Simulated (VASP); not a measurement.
# Al2Zn (P-3m1) in VASP: a series of runs

The runs below take Al2Zn through single point, with PBEsol.

Everything below comes from runs of VASP 6.6.1. Logs are shortened: lines on timing, memory, paths and dates and some standing lists are left out, and cuts for length are marked.

## (1) The cell of the first run

The structure is trigonal, space group P-3m1 (No. 164). Conventional cell: a = 2.630 Å, b = 2.630 Å, c = 7.808 Å, α = 90.00°, β = 90.00°, γ = 120.00°. Within 3.5 Å of Al (site symmetry 3m) lie 9 Al at 2.63 to 3.24 Å and 3 Zn at 2.90 Å. Zn (site symmetry -3m) has 6 Zn at 2.63 Å and 6 Al at 2.90 Å within 3.5 Å.

## (2) Single point, PBEsol

File INCAR:

```
PREC = Accurate
ENCUT = 520
EDIFF = 1E-7
ISMEAR = 0
SIGMA = 0.15
LREAL = False
LASPH = True
NELM = 100
ALGO = Fast
ISIF = 2
LWAVE = False
LCHARG = True
GGA = PS
LELF = True
LVHAR = True
NBANDS = 16
```

File KPOINTS:

```
regular mesh
0
Gamma
  18 18 6
```

File POSCAR:

```
Al2Zn
1.0
    2.6299932400      0.0000000000      0.0000000000
   -1.3149966200      2.2776409576      0.0000000000
    0.0000000000      0.0000000000      7.8084499296
Al Zn
2 1
Direct
    0.3333333333      0.6666666667      0.3170377811
    0.6666666667      0.3333333333      0.6829622189
    0.0000000000      0.0000000000      0.0000000000
```

Potentials or basis: VASP PAW PBE potentials, release 64 (Al, Zn).

Started as:

```bash
$ cat potpaw_PBE.64/Al/POTCAR potpaw_PBE.64/Zn/POTCAR > POTCAR
$ mpirun -np 1 vasp_std > vasp.out
```

OUTCAR:

```text
PREC = Accurate
   ENCUT = 520
   EDIFF = 1E-7
   ISMEAR = 0
   LREAL = False
   LASPH = True
   NELM = 100
   ISIF = 2
   GGA = PS

 ion  position               nearest neighbor table
   1  0.333  0.667  0.317-   3 2.90   3 2.90   3 2.90   2 3.24   2 3.24   2 3.24
   2  0.667  0.333  0.683-   3 2.90   3 2.90   3 2.90   1 3.24   1 3.24   1 3.24
   3  0.000  0.000  0.000-   1 2.90   2 2.90   1 2.90   2 2.90   2 2.90   1 2.90

  LATTYP: Found a hexagonal cell.
 ALAT       =     2.6299932400
 C/A-ratio  =     2.9690000000

  Lattice vectors:

 A1 = (   2.6299932400,   0.0000000000,   0.0000000000)
 A2 = (  -1.3149966200,   2.2776409576,   0.0000000000)
 A3 = (   0.0000000000,   0.0000000000,   7.8084499296)

Analysis of symmetry for initial positions (statically):
=====================================================================
 Subroutine PRICEL returns:
 Original cell was already a primitive cell.

 Routine SETGRP: Setting up the symmetry group for a
 hexagonal supercell.

 Subroutine GETGRP returns: Found 12 space group operations
 (whereof 12 operations were pure point group operations)
 out of a pool of 24 trial point group operations.

The static configuration has the point symmetry D_3d.

Analysis of symmetry for dynamics (positions and initial velocities):
=====================================================================
 Subroutine PRICEL returns:
 Original cell was already a primitive cell.

 Routine SETGRP: Setting up the symmetry group for a
 hexagonal supercell.

 Subroutine GETGRP returns: Found 12 space group operations
 (whereof 12 operations were pure point group operations)
 out of a pool of 24 trial point group operations.

The dynamic configuration has the point symmetry D_3d.

 Subroutine INISYM returns: Found 12 space group operations
 (whereof 12 operations are pure point group operations),
 and found     1 'primitive' translations

----------------------------------------------------------------------------------------

                                     Primitive cell

  volume of cell :      46.7740

  direct lattice vectors                    reciprocal lattice vectors
     2.629993240  0.000000000  0.000000000     0.380229114  0.219525381  0.000000000
    -1.314996620  2.277640958  0.000000000     0.000000000  0.439050763  0.000000000
     0.000000000  0.000000000  7.808449930     0.000000000  0.000000000  0.128066391

  length of vectors
     2.629993240  2.629993240  7.808449930     0.439050763  0.439050763  0.128066391

[... 79 lines left out ...]
   LASPH  =      T    aspherical Exc in radial PAW
   ENCUT  =  520.0 eV  38.22 Ry    6.18 a.u.   4.89  4.89 14.52*2*pi/ulx,y,z
   NELM   =    100;   NELMIN=  2; NELMDL= -5     # of ELM steps
   EDIFF  = 0.1E-06   stopping-criterion for ELM
   LREAL  =      F    real-space projection
   EDIFFG = 0.1E-05   stopping-criterion for IOM
   NSW    =      0    number of steps for IOM
   IBRION =     -1    ionic relax: 0-MD 1-quasi-New 2-CG
   NFREE  =      0    steps in history (QN), initial steepest desc. (CG)
   ISIF   =      2    stress and relaxation
   ISYM   =      2    0-nonsym 1-usesym 2-fastsym
   POTIM  = 0.5000    time-step for ionic-motion
   TEBEG  =    0.0;   TEEND  =   0.0 temperature during run
   PSTRESS=    0.0 pullay stress
   NELECT =      18.0000    total number of electrons
   NUPDOWN=      -1.0000    fix difference up-down
   EMIN   =  10.00;   EMAX   =-10.00  energy-range for DOS
   EFERMI =   0.00;   METHOD = LEGACY
   ISMEAR =     0;   SIGMA  =   0.15  broadening in eV -4-tet -1-fermi 0-gaus
   EFERMI_NEDOS =   21; number of points for ismear=-14 and -15
   IALGO  =     68    algorithm
   IMIX   =      4    mixing-type and parameters
     AMIX     =   0.40;   BMIX     =  1.00
     AMIX_MAG =   1.60;   BMIX_MAG =  1.00
  volume/ion in A,a.u.               =      15.59       105.22
  Fermi-wavevector in a.u.,A,eV,Ry     =   1.190778  2.250244 19.292408  1.417952
  Thomas-Fermi vector in A             =   2.326855
   LORBIT       =      0    0 simple, 1 ext, 2 COOP (PROOUT), +10 PAW based schemes
   GGA     = PS    functional components
   LHFCALC =     F    Hartree Fock is set to
   AEXX    =    0.0000 exact exchange contribution
   IVDW    =     0    specifies the selected vdW correction
   LEPSILON=     F    determine dielectric tensor
   LRPA    =     F    only Hartree local field effects (RPA)
 non-spin polarized calculation
 RMM-DIIS sequential band-by-band and
 Gauss-broadening in eV      SIGMA  =   0.15
  energy-cutoff  :      520.00
  volume of cell :       46.77
 maximum number of plane-waves:      1290
   NGX =  9   NGY =  9   NGZ = 29

 number of electron      17.9999987 magnetization

 Free energy of the ion-electron system (eV)
  ---------------------------------------------------
  ext. energy  EPLUGINS =         0.00000000
  ---------------------------------------------------
  free energy    TOTEN  =        -9.40838091 eV

  energy without entropy =       -9.39662641  energy(sigma->0) =       -9.40250366

 E-fermi :   6.6795     XC(G=0): -10.8106

 val. band max:        6.6459154703   @ k =   0.3333   0.1111   0.3333
 cond. band min:       6.7041188252   @ k =   0.4444   0.0556   0.3333
 fundamental gap:      0.0582033549
 Fermi energy:         6.6795479077

 k-point     1 :       0.0000    0.0000    0.0000
  band No.  band energies     occupation
      1      -4.5429      2.00000
      2      -2.5404      2.00000
      3      -2.2938      2.00000
      4      -1.1470      2.00000
      5      -1.1470      2.00000
      6      -0.8600      2.00000
[... 433 lines left out ...]
      3      -0.9385      2.00000
      4      -0.8469      2.00000
      5      -0.5372      2.00000
      6       1.5664      2.00000
[... 8 lines left out ...]
     15      13.6438      0.00000
     16      14.5901      0.00000

 [... further k-points ...]
[... 5 lines left out ...]
  --------------------------------------------------------------------------------------
  -------------------------------------------------------------------------------------
  Total        2.8525013      2.8525013     -1.4368542      0.0000000      0.0000000      0.0000000
  in kB       97.7083573     97.7083573    -49.2173892      0.0000000      0.0000000      0.0000000
  external PRESSURE =      48.7331085 kB  Pullay stress =       0.0000000 kB

 VOLUME and BASIS-vectors are now :
 -----------------------------------------------------------------------------
  energy-cutoff  :      520.00
  volume of cell :       46.77
      direct lattice vectors                 reciprocal lattice vectors
     2.629993240  0.000000000  0.000000000     0.380229114  0.219525381  0.000000000
    -1.314996620  2.277640958  0.000000000     0.000000000  0.439050763  0.000000000
     0.000000000  0.000000000  7.808449930     0.000000000  0.000000000  0.128066391

 POSITION                                       TOTAL-FORCE (eV/Angst)
 -----------------------------------------------------------------------------------
     -0.00000      1.51843      2.47557        -0.000000      0.000000      0.277332
      1.31500      0.75921      5.33288         0.000000     -0.000000     -0.277332
      0.00000      0.00000      0.00000         0.000000      0.000000      0.000000
 -----------------------------------------------------------------------------------
    total drift:                               -0.000000      0.000000     -0.000000

  FREE ENERGIE OF THE ION-ELECTRON SYSTEM (eV)
  ---------------------------------------------------
  free  energy   TOTEN  =        -9.4083809098 eV

  energy  without entropy=       -9.3966264054  energy(sigma->0) =       -9.40250366
```

OSZICAR:

```text
N       E                     dE             d eps       ncg     rms          rms(c)
DAV:   1     0.565595543439E+02    0.56560E+02   -0.83267E+03  6472   0.124E+03
DAV:   2    -0.784978105291E+01   -0.64409E+02   -0.60815E+02  7048   0.220E+02
DAV:   3    -0.101603634220E+02   -0.23106E+01   -0.22887E+01  8576   0.413E+01
DAV:   4    -0.101849823016E+02   -0.24619E-01   -0.24614E-01  7752   0.396E+00
DAV:   5    -0.101855554075E+02   -0.57311E-03   -0.57310E-03  8712   0.643E-01    0.448E+00
RMM:   6    -0.953268588523E+01    0.65287E+00   -0.24641E+00  8051   0.162E+01    0.435E+00
RMM:   7    -0.943048403338E+01    0.10220E+00   -0.25172E-01  7914   0.643E+00    0.182E+00
RMM:   8    -0.940981320897E+01    0.20671E-01   -0.23533E-02  8195   0.135E+00    0.429E-01
RMM:   9    -0.940852353622E+01    0.12897E-02   -0.23014E-03  8587   0.344E-01    0.110E-01
RMM:  10    -0.940839906224E+01    0.12447E-03   -0.40990E-04  8310   0.150E-01    0.791E-02
RMM:  11    -0.940838152378E+01    0.17538E-04   -0.10171E-04  8657   0.858E-02    0.354E-02
RMM:  12    -0.940838050517E+01    0.10186E-05   -0.34190E-05  8564   0.539E-02    0.828E-03
RMM:  13    -0.940838119648E+01   -0.69131E-06   -0.99981E-06  9613   0.227E-02    0.749E-03
RMM:  14    -0.940838120496E+01   -0.84747E-08   -0.10040E-06  7239   0.758E-03    0.628E-03
RMM:  15    -0.940838102669E+01    0.17827E-06   -0.10277E-06  6886   0.110E-02    0.380E-03
RMM:  16    -0.940838090683E+01    0.11986E-06   -0.45413E-07  6076   0.774E-03    0.786E-04
RMM:  17    -0.940838090976E+01   -0.29281E-08   -0.38326E-08  4241   0.161E-03
   1 F= -.94083809E+01 E0= -.94025037E+01  d E =-.117545E-01
```

stdout:

```text
POSCAR found type information on POSCAR AlZn
 POSCAR found :  2 types and       3 ions
 scaLAPACK will be used
 -----------------------------------------------------------------------------
|                                                                             |
|                                                                             |
|     You enforced a specific xc type in the INCAR file but a different       |
|     I HOPE YOU KNOW WHAT YOU ARE DOING!                                     |
|                                                                             |
 -----------------------------------------------------------------------------

 LDA part: xc-table for (Slater+PW92), standard interpolation
 POSCAR, INCAR and KPOINTS ok, starting setup
 FFT: planning ... GRIDC
 FFT: planning ... GRID_SOFT
 FFT: planning ... GRID
 WAVECAR not read
 entering main loop
```

It took 4.3 min on 1 thread of Intel Xeon 8259CL, shared host; peak memory 0.27 GiB.

What came out:

| Property | Result |
| --- | --- |
| Free energy | -9.4084 eV |
| Pressure | 4.9 GPa |
| Largest force | 0.277 eV/Å |
| Band gap on the k mesh | zero (bands 9 and 10 overlap by 3.14 eV) |

Forces in eV/Å, atoms in the order of the input:
```
Al   0.000  0.000  0.277
Al   0.000  0.000 -0.277
Zn   0.000  0.000  0.000
```

Levels at points of the mesh, in eV from the Fermi level:
| k point | band 5 | band 6 | band 7 | band 8 | band 9 | band 10 | band 11 | band 12 | band 13 | band 14 |
| --- | --- | --- | --- | --- | --- | --- | --- | --- | --- | --- |
| (0.00, 0.00, 0.00) | -7.83 | -7.54 | -7.32 | -7.32 | -1.67 | -0.83 | 9.61 | 10.39 | 14.24 | 14.24 |
| (0.50, 0.00, 0.00) | -7.02 | -4.10 | -4.00 | -2.74 | -1.40 | -1.34 | -0.16 | 4.73 | 5.28 | 6.06 |
| (0.00, 0.00, 0.50) | -7.83 | -7.32 | -7.32 | -5.65 | -5.10 | 3.79 | 4.11 | 14.42 | 14.42 | 14.59 |
| (0.50, 0.00, 0.50) | -7.02 | -4.06 | -3.52 | -3.36 | -2.68 | 0.84 | 1.50 | 1.74 | 2.51 | 9.23 |

Caveat: the stress differs along the axes, from -5 to 10 GPa; the PAW data sets were made with another functional, which shifts forces and pressure a little.

## (3) Single point, PBEsol

File INCAR:

```
SYSTEM = Al2Zn
ALGO = Fast ; EDIFF = 1E-6
ENCUT = 520 ; GGA = PS
ISIF = 2 ; ISMEAR = 0
LASPH = .True. ; LCHARG = .False.
LREAL = .False. ; LWAVE = .False.
NBANDS = 16 ; NELM = 100
PREC = Accurate ; SIGMA = 0.15
```

File KPOINTS:

```
k-points
0
Gamma
  18 18 6
  0 0 0
```

File POSCAR:

```
Al2Zn
1.0
    2.6299932400      0.0000000000      0.0000000000
   -1.3149966200      2.2776409576      0.0000000000
    0.0000000000      0.0000000000      7.8084499296
Al Zn
2 1
Direct
    0.3333333333      0.6666666667      0.3652385637
    0.6666666667      0.3333333333      0.6347614363
    0.0000000000      0.0000000000      0.0000000000
```

Potentials or basis: VASP PAW PBE potentials, release 64 (Al, Zn).

Started as:

```bash
$ cat potpaw_PBE.64/Al/POTCAR potpaw_PBE.64/Zn/POTCAR > POTCAR
$ mpirun -np 1 vasp_std > vasp.out
```

OUTCAR:

```text
SYSTEM = Al2Zn
   EDIFF = 1E-6
   ENCUT = 520
   GGA = PS
   ISIF = 2
   ISMEAR = 0
   LASPH = .True.
   LREAL = .False.
   NELM = 100
   PREC = Accurate

 ion  position               nearest neighbor table
   1  0.333  0.667  0.365-   2 2.60   2 2.60   2 2.60
   2  0.667  0.333  0.635-   1 2.60   1 2.60   1 2.60
   3  0.000  0.000  0.000-

  LATTYP: Found a hexagonal cell.
 ALAT       =     2.6299932400
 C/A-ratio  =     2.9690000000

  Lattice vectors:

 A1 = (   2.6299932400,   0.0000000000,   0.0000000000)
 A2 = (  -1.3149966200,   2.2776409576,   0.0000000000)
 A3 = (   0.0000000000,   0.0000000000,   7.8084499296)

Analysis of symmetry for initial positions (statically):
=====================================================================
 Subroutine PRICEL returns:
 Original cell was already a primitive cell.

 Routine SETGRP: Setting up the symmetry group for a
 hexagonal supercell.

 Subroutine GETGRP returns: Found 12 space group operations
 (whereof 12 operations were pure point group operations)
 out of a pool of 24 trial point group operations.

The static configuration has the point symmetry D_3d.

Analysis of symmetry for dynamics (positions and initial velocities):
=====================================================================
 Subroutine PRICEL returns:
 Original cell was already a primitive cell.

 Routine SETGRP: Setting up the symmetry group for a
 hexagonal supercell.

 Subroutine GETGRP returns: Found 12 space group operations
 (whereof 12 operations were pure point group operations)
 out of a pool of 24 trial point group operations.

The dynamic configuration has the point symmetry D_3d.

[... 108 lines left out ...]
   POTIM  = 0.5000    time-step for ionic-motion
   TEBEG  =    0.0;   TEEND  =   0.0 temperature during run
   PSTRESS=    0.0 pullay stress
   NELECT =      18.0000    total number of electrons
   NUPDOWN=      -1.0000    fix difference up-down
   EMIN   =  10.00;   EMAX   =-10.00  energy-range for DOS
   EFERMI =   0.00;   METHOD = LEGACY
   ISMEAR =     0;   SIGMA  =   0.15  broadening in eV -4-tet -1-fermi 0-gaus
   EFERMI_NEDOS =   21; number of points for ismear=-14 and -15
   IALGO  =     68    algorithm
   IMIX   =      4    mixing-type and parameters
     AMIX     =   0.40;   BMIX     =  1.00
     AMIX_MAG =   1.60;   BMIX_MAG =  1.00
  volume/ion in A,a.u.               =      15.59       105.22
  Fermi-wavevector in a.u.,A,eV,Ry     =   1.190778  2.250244 19.292408  1.417952
  Thomas-Fermi vector in A             =   2.326855
   LORBIT       =      0    0 simple, 1 ext, 2 COOP (PROOUT), +10 PAW based schemes
   GGA     = PS    functional components
   LHFCALC =     F    Hartree Fock is set to
   AEXX    =    0.0000 exact exchange contribution
   IVDW    =     0    specifies the selected vdW correction
   LEPSILON=     F    determine dielectric tensor
   LRPA    =     F    only Hartree local field effects (RPA)
 non-spin polarized calculation
 RMM-DIIS sequential band-by-band and
 Gauss-broadening in eV      SIGMA  =   0.15
  energy-cutoff  :      520.00
  volume of cell :       46.77
 maximum number of plane-waves:      1290
   NGX =  9   NGY =  9   NGZ = 29

 number of electron      17.9999986 magnetization

 Free energy of the ion-electron system (eV)
  ---------------------------------------------------
  ext. energy  EPLUGINS =         0.00000000
  ---------------------------------------------------
  free energy    TOTEN  =        -9.07508664 eV

  energy without entropy =       -9.06443744  energy(sigma->0) =       -9.06976204

 E-fermi :   6.5290     XC(G=0): -10.7628

 val. band max:        6.5272249948   @ k =   0.5000  -0.0000   0.0000
 cond. band min:       6.5307615312   @ k =  -0.0556   0.5000   0.3333
 fundamental gap:      0.0035365364
 Fermi energy:         6.5289686336

 k-point     1 :       0.0000    0.0000    0.0000
  band No.  band energies     occupation
      1      -5.3127      2.00000
      2      -2.4351      2.00000
      3      -1.7042      2.00000
      4      -1.0293      2.00000
      5      -1.0293      2.00000
      6      -0.8986      2.00000
[... 433 lines left out ...]
      3      -0.7175      2.00000
      4      -0.6948      2.00000
      5      -0.4066      2.00000
      6       0.4667      2.00000
[... 8 lines left out ...]
     15      13.5356      0.00000
     16      14.6883      0.00000

 [... further k-points ...]
[... 5 lines left out ...]
  --------------------------------------------------------------------------------------
  -------------------------------------------------------------------------------------
  Total        3.2781296      3.2781296      1.5680754      0.0000000      0.0000000      0.0000000
  in kB      112.2876453    112.2876453     53.7121839      0.0000000      0.0000000      0.0000000
  external PRESSURE =      92.7624915 kB  Pullay stress =       0.0000000 kB

 VOLUME and BASIS-vectors are now :
 -----------------------------------------------------------------------------
  energy-cutoff  :      520.00
  volume of cell :       46.77
      direct lattice vectors                 reciprocal lattice vectors
     2.629993240  0.000000000  0.000000000     0.380229114  0.219525381  0.000000000
    -1.314996620  2.277640958  0.000000000     0.000000000  0.439050763  0.000000000
     0.000000000  0.000000000  7.808449930     0.000000000  0.000000000  0.128066391

 POSITION                                       TOTAL-FORCE (eV/Angst)
 -----------------------------------------------------------------------------------
     -0.00000      1.51843      2.85195         0.000000     -0.000000     -1.863306
      1.31500      0.75921      4.95650        -0.000000      0.000000      1.863306
      0.00000      0.00000      0.00000         0.000000      0.000000      0.000000
 -----------------------------------------------------------------------------------
    total drift:                               -0.000000      0.000000      0.000000

  FREE ENERGIE OF THE ION-ELECTRON SYSTEM (eV)
  ---------------------------------------------------
  free  energy   TOTEN  =        -9.0750866388 eV

  energy  without entropy=       -9.0644374425  energy(sigma->0) =       -9.06976204
```

stdout:

```text
POSCAR found type information on POSCAR AlZn
 POSCAR found :  2 types and       3 ions
 scaLAPACK will be used
 -----------------------------------------------------------------------------
|                                                                             |
|                                                                             |
|     You enforced a specific xc type in the INCAR file but a different       |
|     I HOPE YOU KNOW WHAT YOU ARE DOING!                                     |
|                                                                             |
 -----------------------------------------------------------------------------

 LDA part: xc-table for (Slater+PW92), standard interpolation
 POSCAR, INCAR and KPOINTS ok, starting setup
 FFT: planning ... GRIDC
 FFT: planning ... GRID_SOFT
 FFT: planning ... GRID
 WAVECAR not read
 entering main loop
```

Wall time 3.3 min (1 thread of Intel Xeon 8259CL, shared host); peak memory 0.27 GiB.

Results:

| Property | Result |
| --- | --- |
| Free energy | -9.0751 eV |
| Pressure | 9.3 GPa |
| Largest force | 1.863 eV/Å |
| Band gap on the k mesh | zero (bands 9 and 10 overlap by 2.03 eV) |

Forces in eV/Å, atoms in the order of the input:
```
Al   0.000  0.000 -1.863
Al   0.000  0.000  1.863
Zn   0.000  0.000  0.000
```

Stress tensor (GPa, compression positive):
```
11.23  0.00  0.00
 0.00 11.23  0.00
 0.00  0.00  5.37
```

Caveat: the stress differs along the axes, from 5 to 11 GPa; the PAW data sets were made with another functional, which shifts forces and pressure a little.

The gap in the log of VASP goes by the Fermi energy; the results here count the filled bands.